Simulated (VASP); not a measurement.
# AlSbPt6: convergence with the number of MPI ranks and smearing, part 2 of 5

A convergence test on AlSbPt6: the number of MPI ranks and smearing. The series runs use r2SCAN, on a cell relaxed with PBE. The cell is invented: it takes the structure of a Materials Project entry for AlPt3 (space group 221 there), with some of its atoms replaced by other elements, volume scaled by an estimate. It may not be a known or stable phase.

VASP 6.6.1, plane waves and PAW; the level of theory is named at each step.

Still holding for the runs below: The k-mesh is coarse for a metal.

So far. Step 2 (Rough relaxation of the start cell): It ends with a largest force of 0.035 eV/Å and a pressure of 0.05 GPa. The relaxed cell has a = 5.668, c = 3.991 Å (conventional setting).

### Step 3. Second relaxation

Level of this step: PBE; plane waves and PAW (Pt, Sb, Al); invented cell (VASP).

The basis stayed that of the start cell while the cell moved. A rerun from the cell reached resets it; the error of the finite cutoff stays.

The input, INCAR:

```
SYSTEM = AlSbPt6
PREC = Normal
ENCUT = 400
EDIFF = 1E-05
NELM = 60
ISMEAR = -1
SIGMA = 0.05
LREAL = .FALSE.
ALGO = Fast
GGA = PE
NBANDS = 42
LORBIT = 11
LWAVE = .FALSE.
LCHARG = .FALSE.
KPAR = 4
NCORE = 2
IBRION = 2
NSW = 40
ISIF = 3
EDIFFG = -0.04
```

The input, POSCAR:

```
AlSbPt6
1.0
    5.6679388831      0.0000000000      0.0000000000
    0.0000000000      5.6679388831      0.0000000000
    0.0000000000      0.0000000000      3.9913207926
Pt Sb Al
6 1 1
Direct
    0.7411068907      0.7411068907      0.5000000000
    0.2588931093      0.2588931093      0.5000000000
    0.0000000000      0.5000000000      0.0000000000
    0.5000000000      0.0000000000      0.0000000000
    0.7411068907      0.2588931093      0.5000000000
    0.2588931093      0.7411068907      0.5000000000
    0.0000000000      0.0000000000      0.0000000000
    0.5000000000      0.5000000000      0.0000000000
```

The input, KPOINTS:

```
Automatic mesh
0
Gamma
3 3 4
0 0 0
```

The projector-augmented-wave data sets are Pt, Sb and Al (PBE family, release 64).

Started as:

```console
mpirun -np 8 vasp_std
```

The program printed:

```text
[... set-up lines as in an earlier step ...]
 entering main loop
       N       E                     dE             d eps       ncg     rms          rms(c)
DAV:   1     0.350105869209E+03    0.35011E+03   -0.27894E+04   756   0.121E+03
DAV:   2    -0.342969563219E+02   -0.38440E+03   -0.36454E+03   864   0.276E+02
DAV:   3    -0.499263084075E+02   -0.15629E+02   -0.15213E+02   854   0.531E+01
DAV:   4    -0.502031805201E+02   -0.27687E+00   -0.27575E+00   878   0.741E+00
DAV:   5    -0.502095855126E+02   -0.64050E-02   -0.63960E-02   870   0.110E+00    0.255E+01
RMM:   6    -0.482143430515E+02    0.19952E+01   -0.55044E+00   756   0.111E+01    0.130E+01
RMM:   7    -0.480373860439E+02    0.17696E+00   -0.10385E+00   756   0.373E+00    0.497E+00
RMM:   8    -0.480142039077E+02    0.23182E-01   -0.13760E-01   758   0.136E+00    0.354E-01
RMM:   9    -0.480147223998E+02   -0.51849E-03   -0.25767E-02   787   0.532E-01    0.370E-01
RMM:  10    -0.480146306915E+02    0.91708E-04   -0.41689E-03   757   0.260E-01    0.217E-01
RMM:  11    -0.480146785775E+02   -0.47886E-04   -0.18459E-03   759   0.196E-01    0.941E-02
RMM:  12    -0.480146114862E+02    0.67091E-04   -0.73691E-04   759   0.123E-01    0.554E-02
RMM:  13    -0.480146261235E+02   -0.14637E-04   -0.19117E-04   718   0.410E-02    0.816E-03
RMM:  14    -0.480146249128E+02    0.12107E-05   -0.22809E-05   468   0.178E-02
   1 F= -.48014625E+02 E0= -.48001363E+02  d E =-.480146E+02
 curvature:   0.00 expect dE= 0.000E+00 dE for cont linesearch  0.000E+00
 trial: gam= 0.00000 g(F)=  0.202E-03 g(S)=  0.273E-03 ort = 0.000E+00 (trialstep = 0.100E+01)
 search vector abs. value=  0.475E-03
 reached required accuracy - stopping structural energy minimisation
```

Wall time 4 s (8 MPI ranks of AMD EPYC 7R43, shared host); peak memory 0.85 GiB; 27 s of CPU time.

From OUTCAR (step 3):

```text
  LATTYP: Found a simple tetragonal cell.
 ALAT       =     5.6679388831
 C/A-ratio  =     0.7041926307

The static configuration has the point symmetry D_4h.

 Found      9 irreducible k-points:

   ENCUT  =  400.0 eV  29.40 Ry    5.42 a.u.   9.24  9.24  6.51*2*pi/ulx,y,z

   NELECT =      68.0000    total number of electrons

 E-fermi :  11.1653

 k-point     1 :       0.0000    0.0000    0.0000
  band No.  band energies     occupation
    ...
     30       9.7165      2.00000
     31       9.8316      2.00000
     32       9.8561      2.00000
     33      10.7041      1.99980
     34      11.2045      0.62648
     35      11.2360      0.39070
     36      11.2360      0.39070
     37      12.0644      0.00000
     38      12.0644      0.00000
     39      13.4233      0.00000
    ...

 k-point     2 :       0.3333    0.0000    0.0000
  band No.  band energies     occupation
    ...
     30       9.8167      2.00000
     31       9.9760      2.00000
     32      10.0347      2.00000
     33      10.1466      2.00000
     34      10.8846      1.99273
     35      11.4031      0.01704
     36      12.1340      0.00000
     37      12.1889      0.00000
     38      12.4624      0.00000
     39      14.4275      0.00000
    ...

  Total        0.1488117      0.1488117     -0.0309192      0.0000000      0.0000000     -0.0000000
  in kB        1.8594332      1.8594332     -0.3863422      0.0000000      0.0000000     -0.0000000
  external PRESSURE =       1.1108414 kB  Pullay stress =       0.0000000 kB

  energy-cutoff  :      400.00
  volume of cell :      128.22
      direct lattice vectors                 reciprocal lattice vectors
     5.667938883  0.000000000  0.000000000     0.176430978  0.000000000  0.000000000
     0.000000000  5.667938883  0.000000000     0.000000000  0.176430978  0.000000000
     0.000000000  0.000000000  3.991320793     0.000000000  0.000000000  0.250543630

 POSITION                                       TOTAL-FORCE (eV/Angst)
 -----------------------------------------------------------------------------------
      4.20055      4.20055      1.99566         0.022867      0.022867     -0.000000
      1.46739      1.46739      1.99566        -0.022867     -0.022867     -0.000000
      0.00000      2.83397      0.00000         0.000000     -0.000000     -0.000000
      2.83397      0.00000      0.00000         0.000000     -0.000000     -0.000000
      4.20055      1.46739      1.99566         0.022867     -0.022867      0.000000
      1.46739      4.20055      1.99566        -0.022867      0.022867     -0.000000
      0.00000      0.00000      0.00000         0.000000     -0.000000     -0.000000
      2.83397      2.83397      0.00000         0.000000     -0.000000     -0.000000
 -----------------------------------------------------------------------------------
    total drift:                                0.000000      0.000000      0.000000

  FREE ENERGIE OF THE ION-ELECTRON SYSTEM (eV)
  ---------------------------------------------------
  free  energy   TOTEN  =       -48.0146249128 eV

  energy  without entropy=      -47.9881010769  energy(sigma->0) =      -48.00136299

 total charge
# of ion       s       p       d       tot
------------------------------------------
    1        0.616   0.556   8.139   9.311
    2        0.616   0.556   8.139   9.311
    3        0.613   0.553   8.145   9.311
    4        0.613   0.553   8.145   9.311
    5        0.616   0.556   8.139   9.311
    6        0.616   0.556   8.139   9.311
    7        1.123   1.048   0.126   2.297
    8        0.368   0.301   0.000   0.670
--------------------------------------------------
tot          5.179   4.682  48.971  58.832

[... 5 parts as in an earlier step ...]

[... 6 further parts left out ...]
```

CONTCAR:

```
AlSbPt6
   1.00000000000000
     5.6679388830999997    0.0000000000000000    0.0000000000000000
     0.0000000000000000    5.6679388830999997    0.0000000000000000
     0.0000000000000000    0.0000000000000000    3.9913207925999998
  Pt              Sb              Al
     6     1     1
Direct
     0.7411068907000029    0.7411068907000029    0.5000000000000000
     0.2588931092999971    0.2588931092999971    0.5000000000000000
     0.0000000000000000    0.5000000000000000    0.0000000000000000
     0.5000000000000000    0.0000000000000000    0.0000000000000000
     0.7411068907000029    0.2588931092999971    0.5000000000000000
     0.2588931092999971    0.7411068907000029    0.5000000000000000
     0.0000000000000000    0.0000000000000000    0.0000000000000000
     0.5000000000000000    0.5000000000000000    0.0000000000000000
```

Little changed from the start: no atom moved by 0.005 Å and no cell edge by 0.1 %.

This step gave:

```
pressure                        : 0.1111 GPa
SCF cycles over all ionic steps : 14
```

It ends with a largest force of 0.032 eV/Å and a pressure of 0.11 GPa. The volume moved by under 0.01 %: the run met its threshold at the first step.

### Step 4. Number of MPI ranks: 1 ranks

This step: r2SCAN; plane waves and PAW (Pt, Sb, Al); invented cell (VASP 6.6.1).

The same run on more MPI ranks shows how well it scales. r2SCAN adds the kinetic-energy density, costs more than a GGA and is run with LASPH.

The input, INCAR:

```
SYSTEM = AlSbPt6
PREC = Accurate
ENCUT = 400
EDIFF = 1E-06
NELM = 100
ISMEAR = -1
SIGMA = 0.05
LREAL = .FALSE.
ALGO = Normal
METAGGA = R2SCAN
LASPH = .TRUE.
NBANDS = 42
LORBIT = 11
LWAVE = .FALSE.
LCHARG = .FALSE.
ISIF = 2
```

POSCAR is that of step 3.

The input, KPOINTS:

```
Automatic mesh
0
Gamma
4 4 6
0 0 0
```

Started as:

```console
mpirun -np 1 vasp_std
```

The program printed:

```text
[banner, memory and clock lines left out]
running    1 mpi-ranks, on    1 nodes
 distrk:  each k-point on    1 cores,    1 groups
 distr:  one band on    1 cores,    1 groups

 POSCAR found type information on POSCAR PtSbAl
 POSCAR found :  3 types and       8 ions
|                                                                             |
|               ----> ADVICE to this user running VASP <----                  |
|                                                                             |
|     You enforced a specific xc type in the INCAR file but a different       |
|     [... a line on the potential file left out ...]
|     I HOPE YOU KNOW WHAT YOU ARE DOING!                                     |
|                                                                             |

 LDA part: xc-table for (None), standard interpolation
 POSCAR, INCAR and KPOINTS ok, starting setup
 FFT: planning ... GRIDC
 FFT: planning ... GRID_SOFT
 FFT: planning ... GRID
 WAVECAR not read
 entering main loop
       N       E                     dE             d eps       ncg     rms          rms(c)
DAV:   1     0.423465775139E+02    0.42347E+02   -0.28699E+04  2024   0.125E+03
DAV:   2    -0.349160486278E+03   -0.39151E+03   -0.37266E+03  2272   0.286E+02
DAV:   3    -0.365186878973E+03   -0.16026E+02   -0.15595E+02  2366   0.541E+01
DAV:   4    -0.365484375326E+03   -0.29750E+00   -0.29660E+00  2296   0.772E+00
DAV:   5    -0.365491119829E+03   -0.67445E-02   -0.67405E-02  2410   0.114E+00    0.263E+01
DAV:   6    -0.345150695982E+03    0.20340E+02   -0.14025E+01  2232   0.210E+01    0.135E+01
DAV:   7    -0.345099946837E+03    0.50749E-01   -0.80163E-01  2314   0.459E+00    0.662E+00
DAV:   8    -0.345091590035E+03    0.83568E-02   -0.10881E-01  2158   0.202E+00    0.117E+00
DAV:   9    -0.345088252137E+03    0.33379E-02   -0.24325E-02  2264   0.119E+00    0.556E-01
DAV:  10    -0.345087955420E+03    0.29672E-03   -0.56890E-03  2240   0.597E-01    0.266E-01
DAV:  11    -0.345088163851E+03   -0.20843E-03   -0.60955E-04  2284   0.165E-01    0.817E-02
DAV:  12    -0.345088177779E+03   -0.13928E-04   -0.97707E-05  2188   0.556E-02    0.207E-02
DAV:  13    -0.345088175160E+03    0.26189E-05   -0.91615E-06  2254   0.225E-02    0.769E-03
DAV:  14    -0.345088174707E+03    0.45222E-06   -0.13098E-06  1192   0.709E-03
   1 F= -.34508817E+03 E0= -.34507640E+03  d E =-.235513E-01
```

Run time: 5.2 min. Hardware: 1 MPI rank; peak memory 0.22 GiB.

OUTCAR, selected parts (step 4):

```text
The static configuration has the point symmetry D_4h.

 Found     24 irreducible k-points:

   k-points           NKPTS =     24   k-points in BZ     NKDIM =     24   number of bands    NBANDS=     42

   dimension x,y,z NGX =    40 NGY =   40 NGZ =   28
   dimension x,y,z NGXF=    80 NGYF=   80 NGZF=   56

   NELECT =      68.0000    total number of electrons

 E-fermi :  10.9042

 k-point     1 :       0.0000    0.0000    0.0000
  band No.  band energies     occupation
    ...
     29       9.4565      2.00000
     30       9.4674      2.00000
     31       9.5388      2.00000
     32       9.5487      2.00000
     33      10.4601      1.99972
     34      11.0530      0.09698
     35      11.0665      0.07494
     36      11.0665      0.07494
     37      11.9449      0.00000
     38      11.9449      0.00000
    ...

 k-point     2 :       0.2500    0.0000    0.0000
  band No.  band energies     occupation
    ...
     30       9.5078      2.00000
     31       9.5089      2.00000
     32       9.8041      2.00000
     33      10.1193      2.00000
     34      10.8598      1.41662
     35      11.1678      0.01020
     36      11.6290      0.00000
     37      11.9884      0.00000
     38      11.9986      0.00000
     39      14.4991      0.00000
    ...

  Total       -3.8541101     -3.8541101     -3.8234993      0.0000000     -0.0000000      0.0000000
  in kB      -48.1579225    -48.1579225    -47.7754348      0.0000000     -0.0000000      0.0000000
  external PRESSURE =     -48.0304266 kB  Pullay stress =       0.0000000 kB

 POSITION                                       TOTAL-FORCE (eV/Angst)
 -----------------------------------------------------------------------------------
      4.20055      4.20055      1.99566         0.050539      0.050539      0.000000
      1.46739      1.46739      1.99566        -0.050539     -0.050539     -0.000000
      0.00000      2.83397      0.00000         0.000000     -0.000000     -0.000000
      2.83397      0.00000      0.00000         0.000000     -0.000000     -0.000000
      4.20055      1.46739      1.99566         0.050539     -0.050539      0.000000
      1.46739      4.20055      1.99566        -0.050539      0.050539     -0.000000
      0.00000      0.00000      0.00000         0.000000     -0.000000     -0.000000
      2.83397      2.83397      0.00000         0.000000     -0.000000     -0.000000
 -----------------------------------------------------------------------------------
    total drift:                                0.000000      0.000000      0.000000

  FREE ENERGIE OF THE ION-ELECTRON SYSTEM (eV)
  ---------------------------------------------------
  free  energy   TOTEN  =      -345.0881747074 eV

  energy  without entropy=     -345.0646233785  energy(sigma->0) =     -345.07639904

 total charge
# of ion       s       p       d       tot
------------------------------------------
    1        0.616   0.558   8.141   9.314
    2        0.616   0.558   8.141   9.314
    3        0.610   0.554   8.145   9.309
    4        0.610   0.554   8.145   9.309
    5        0.616   0.558   8.141   9.314
    6        0.616   0.558   8.141   9.314
    7        1.092   1.045   0.129   2.266
    8        0.362   0.309   0.000   0.671
--------------------------------------------------
tot          5.135   4.693  48.981  58.809

[... 5 parts as in an earlier step ...]

[... 6 further parts left out ...]
```

The PAW data sets were made with PBE, which is usual practice but a small mismatch for other functionals.

Numbers from this step:

```
SCF cycles              : 14
irreducible k-points    : 24
free energy (TOTEN)     : -345.0882 eV
energy at zero smearing : -345.0764 eV
Fermi energy            : 10.90 eV
pressure                : -4.803 GPa
```

The series starts at -43.1345 eV an atom and -4.80 GPa, after 14 cycles in 5.2 min.

### Step 5. Number of MPI ranks: 2 ranks

INCAR: that of step 4 with these lines changed.

```diff
@@ -15,2 +15,3 @@
 LCHARG = .FALSE.
+KPAR = 2
 ISIF = 2
```

POSCAR is that of step 4.

KPOINTS is that of step 4.

Started as:

```console
mpirun -np 2 vasp_std
```

The program printed:

```text
[banner, memory and clock lines left out]
running    2 mpi-ranks, on    1 nodes
[...]
[... a notice as in an earlier step ...]

 LDA part: xc-table for (None), standard interpolation
 POSCAR, INCAR and KPOINTS ok, starting setup
[...]
entering main loop
       N       E                     dE             d eps       ncg     rms          rms(c)
[... 5 cycles as in an earlier step ...]
DAV:   6    -0.345150695981E+03    0.20340E+02   -0.14025E+01  2232   0.210E+01    0.135E+01
[... 5 cycles as in an earlier step ...]
DAV:  12    -0.345088177780E+03   -0.13929E-04   -0.97707E-05  2188   0.556E-02    0.207E-02
DAV:  13    -0.345088175160E+03    0.26200E-05   -0.91615E-06  2254   0.225E-02    0.769E-03
DAV:  14    -0.345088174708E+03    0.45166E-06   -0.13098E-06  1192   0.709E-03
   1 F= -.34508817E+03 E0= -.34507640E+03  d E =-.235513E-01
```

Run time: 2.8 min. Hardware: 2 MPI ranks; peak memory 0.44 GiB; 5.5 min of CPU time.

Parts of OUTCAR (step 5):

```text
  Total       -3.8541101     -3.8541101     -3.8234992      0.0000000      0.0000000      0.0000000
  in kB      -48.1579226    -48.1579226    -47.7754338      0.0000000      0.0000000      0.0000000
  external PRESSURE =     -48.0304263 kB  Pullay stress =       0.0000000 kB

 POSITION                                       TOTAL-FORCE (eV/Angst)
 -----------------------------------------------------------------------------------
      4.20055      4.20055      1.99566         0.050539      0.050539      0.000000
      1.46739      1.46739      1.99566        -0.050539     -0.050539      0.000000
      0.00000      2.83397      0.00000        -0.000000      0.000000      0.000000
      2.83397      0.00000      0.00000        -0.000000      0.000000      0.000000
      4.20055      1.46739      1.99566         0.050539     -0.050539     -0.000000
      1.46739      4.20055      1.99566        -0.050539      0.050539      0.000000
      0.00000      0.00000      0.00000        -0.000000      0.000000      0.000000
      2.83397      2.83397      0.00000        -0.000000      0.000000      0.000000
 -----------------------------------------------------------------------------------
    total drift:                                0.000000      0.000000      0.000000

  FREE ENERGIE OF THE ION-ELECTRON SYSTEM (eV)
  ---------------------------------------------------
  free  energy   TOTEN  =      -345.0881747080 eV

  energy  without entropy=     -345.0646233791  energy(sigma->0) =     -345.07639904

[... 2 parts as in an earlier step ...]

[... 1 further part left out ...]
[key lines of the parts left out:]
E-fermi :  10.9042
```

Against the first of the series the energy stays within 0.01 meV an atom and the pressure within 0.01 GPa, after 14 cycles in 2.8 min.

### Step 6. Number of MPI ranks: 4 ranks

INCAR: that of step 5 with these lines changed.

```diff
@@ -15,3 +15,3 @@
 LCHARG = .FALSE.
-KPAR = 2
+KPAR = 4
 ISIF = 2
```

POSCAR is that of step 5.

KPOINTS is that of step 5.

Started as:

```console
mpirun -np 4 vasp_std
```

The program printed:

```text
[banner, memory and clock lines left out]
running    4 mpi-ranks, on    1 nodes
[...]
[... a notice as in an earlier step ...]

 LDA part: xc-table for (None), standard interpolation
 POSCAR, INCAR and KPOINTS ok, starting setup
[...]
entering main loop
       N       E                     dE             d eps       ncg     rms          rms(c)
[... 12 cycles as in an earlier step ...]
DAV:  13    -0.345088175160E+03    0.26197E-05   -0.91615E-06  2254   0.225E-02    0.769E-03
DAV:  14    -0.345088174708E+03    0.45207E-06   -0.13098E-06  1192   0.709E-03
   1 F= -.34508817E+03 E0= -.34507640E+03  d E =-.235513E-01
```

The job ended after 90 s (4 MPI ranks; peak memory 0.88 GiB; 5.9 min of CPU time).

OUTCAR, selected parts (step 6):

```text
  Total       -3.8541101     -3.8541101     -3.8234995      0.0000000      0.0000000     -0.0000000
  in kB      -48.1579228    -48.1579228    -47.7754368      0.0000000      0.0000000     -0.0000000
  external PRESSURE =     -48.0304274 kB  Pullay stress =       0.0000000 kB

 POSITION                                       TOTAL-FORCE (eV/Angst)
 -----------------------------------------------------------------------------------
      4.20055      4.20055      1.99566         0.050539      0.050539     -0.000000
      1.46739      1.46739      1.99566        -0.050539     -0.050539     -0.000000
      0.00000      2.83397      0.00000         0.000000      0.000000     -0.000000
      2.83397      0.00000      0.00000         0.000000      0.000000     -0.000000
      4.20055      1.46739      1.99566         0.050539     -0.050539     -0.000000
      1.46739      4.20055      1.99566        -0.050539      0.050539      0.000000
      0.00000      0.00000      0.00000         0.000000      0.000000     -0.000000
      2.83397      2.83397      0.00000         0.000000      0.000000     -0.000000
 -----------------------------------------------------------------------------------
    total drift:                                0.000000      0.000000      0.000000

  FREE ENERGIE OF THE ION-ELECTRON SYSTEM (eV)
  ---------------------------------------------------
  free  energy   TOTEN  =      -345.0881747079 eV

  energy  without entropy=     -345.0646233790  energy(sigma->0) =     -345.07639904

[... 2 parts as in an earlier step ...]

[... 1 further part left out ...]
[key lines of the parts left out:]
E-fermi :  10.9042
```

Against the first of the series the energy stays within 0.01 meV an atom and the pressure within 0.01 GPa, after 14 cycles in 90 s.

[end of part 2 of 5]

[Lines on the potential files, build, host, timing and source positions are cut from VASP's logs without a mark.]

[Logs are printed without paths, hosts, clocks, repeated set-up lines and the standing remarks that a program may print on its own settings, such as how far it seeks lower states.]

[Hosts, paths, dates, database ids (printed as entryN), source tags and the programs' standing remarks are cut or masked in the printed files.]

[A measured line is paired with the nearest computed mode of its activity, which favours agreement.]

[In band tables of VASP the shares of atoms and orbitals are scaled to a sum of 1 inside the atoms' spheres.]
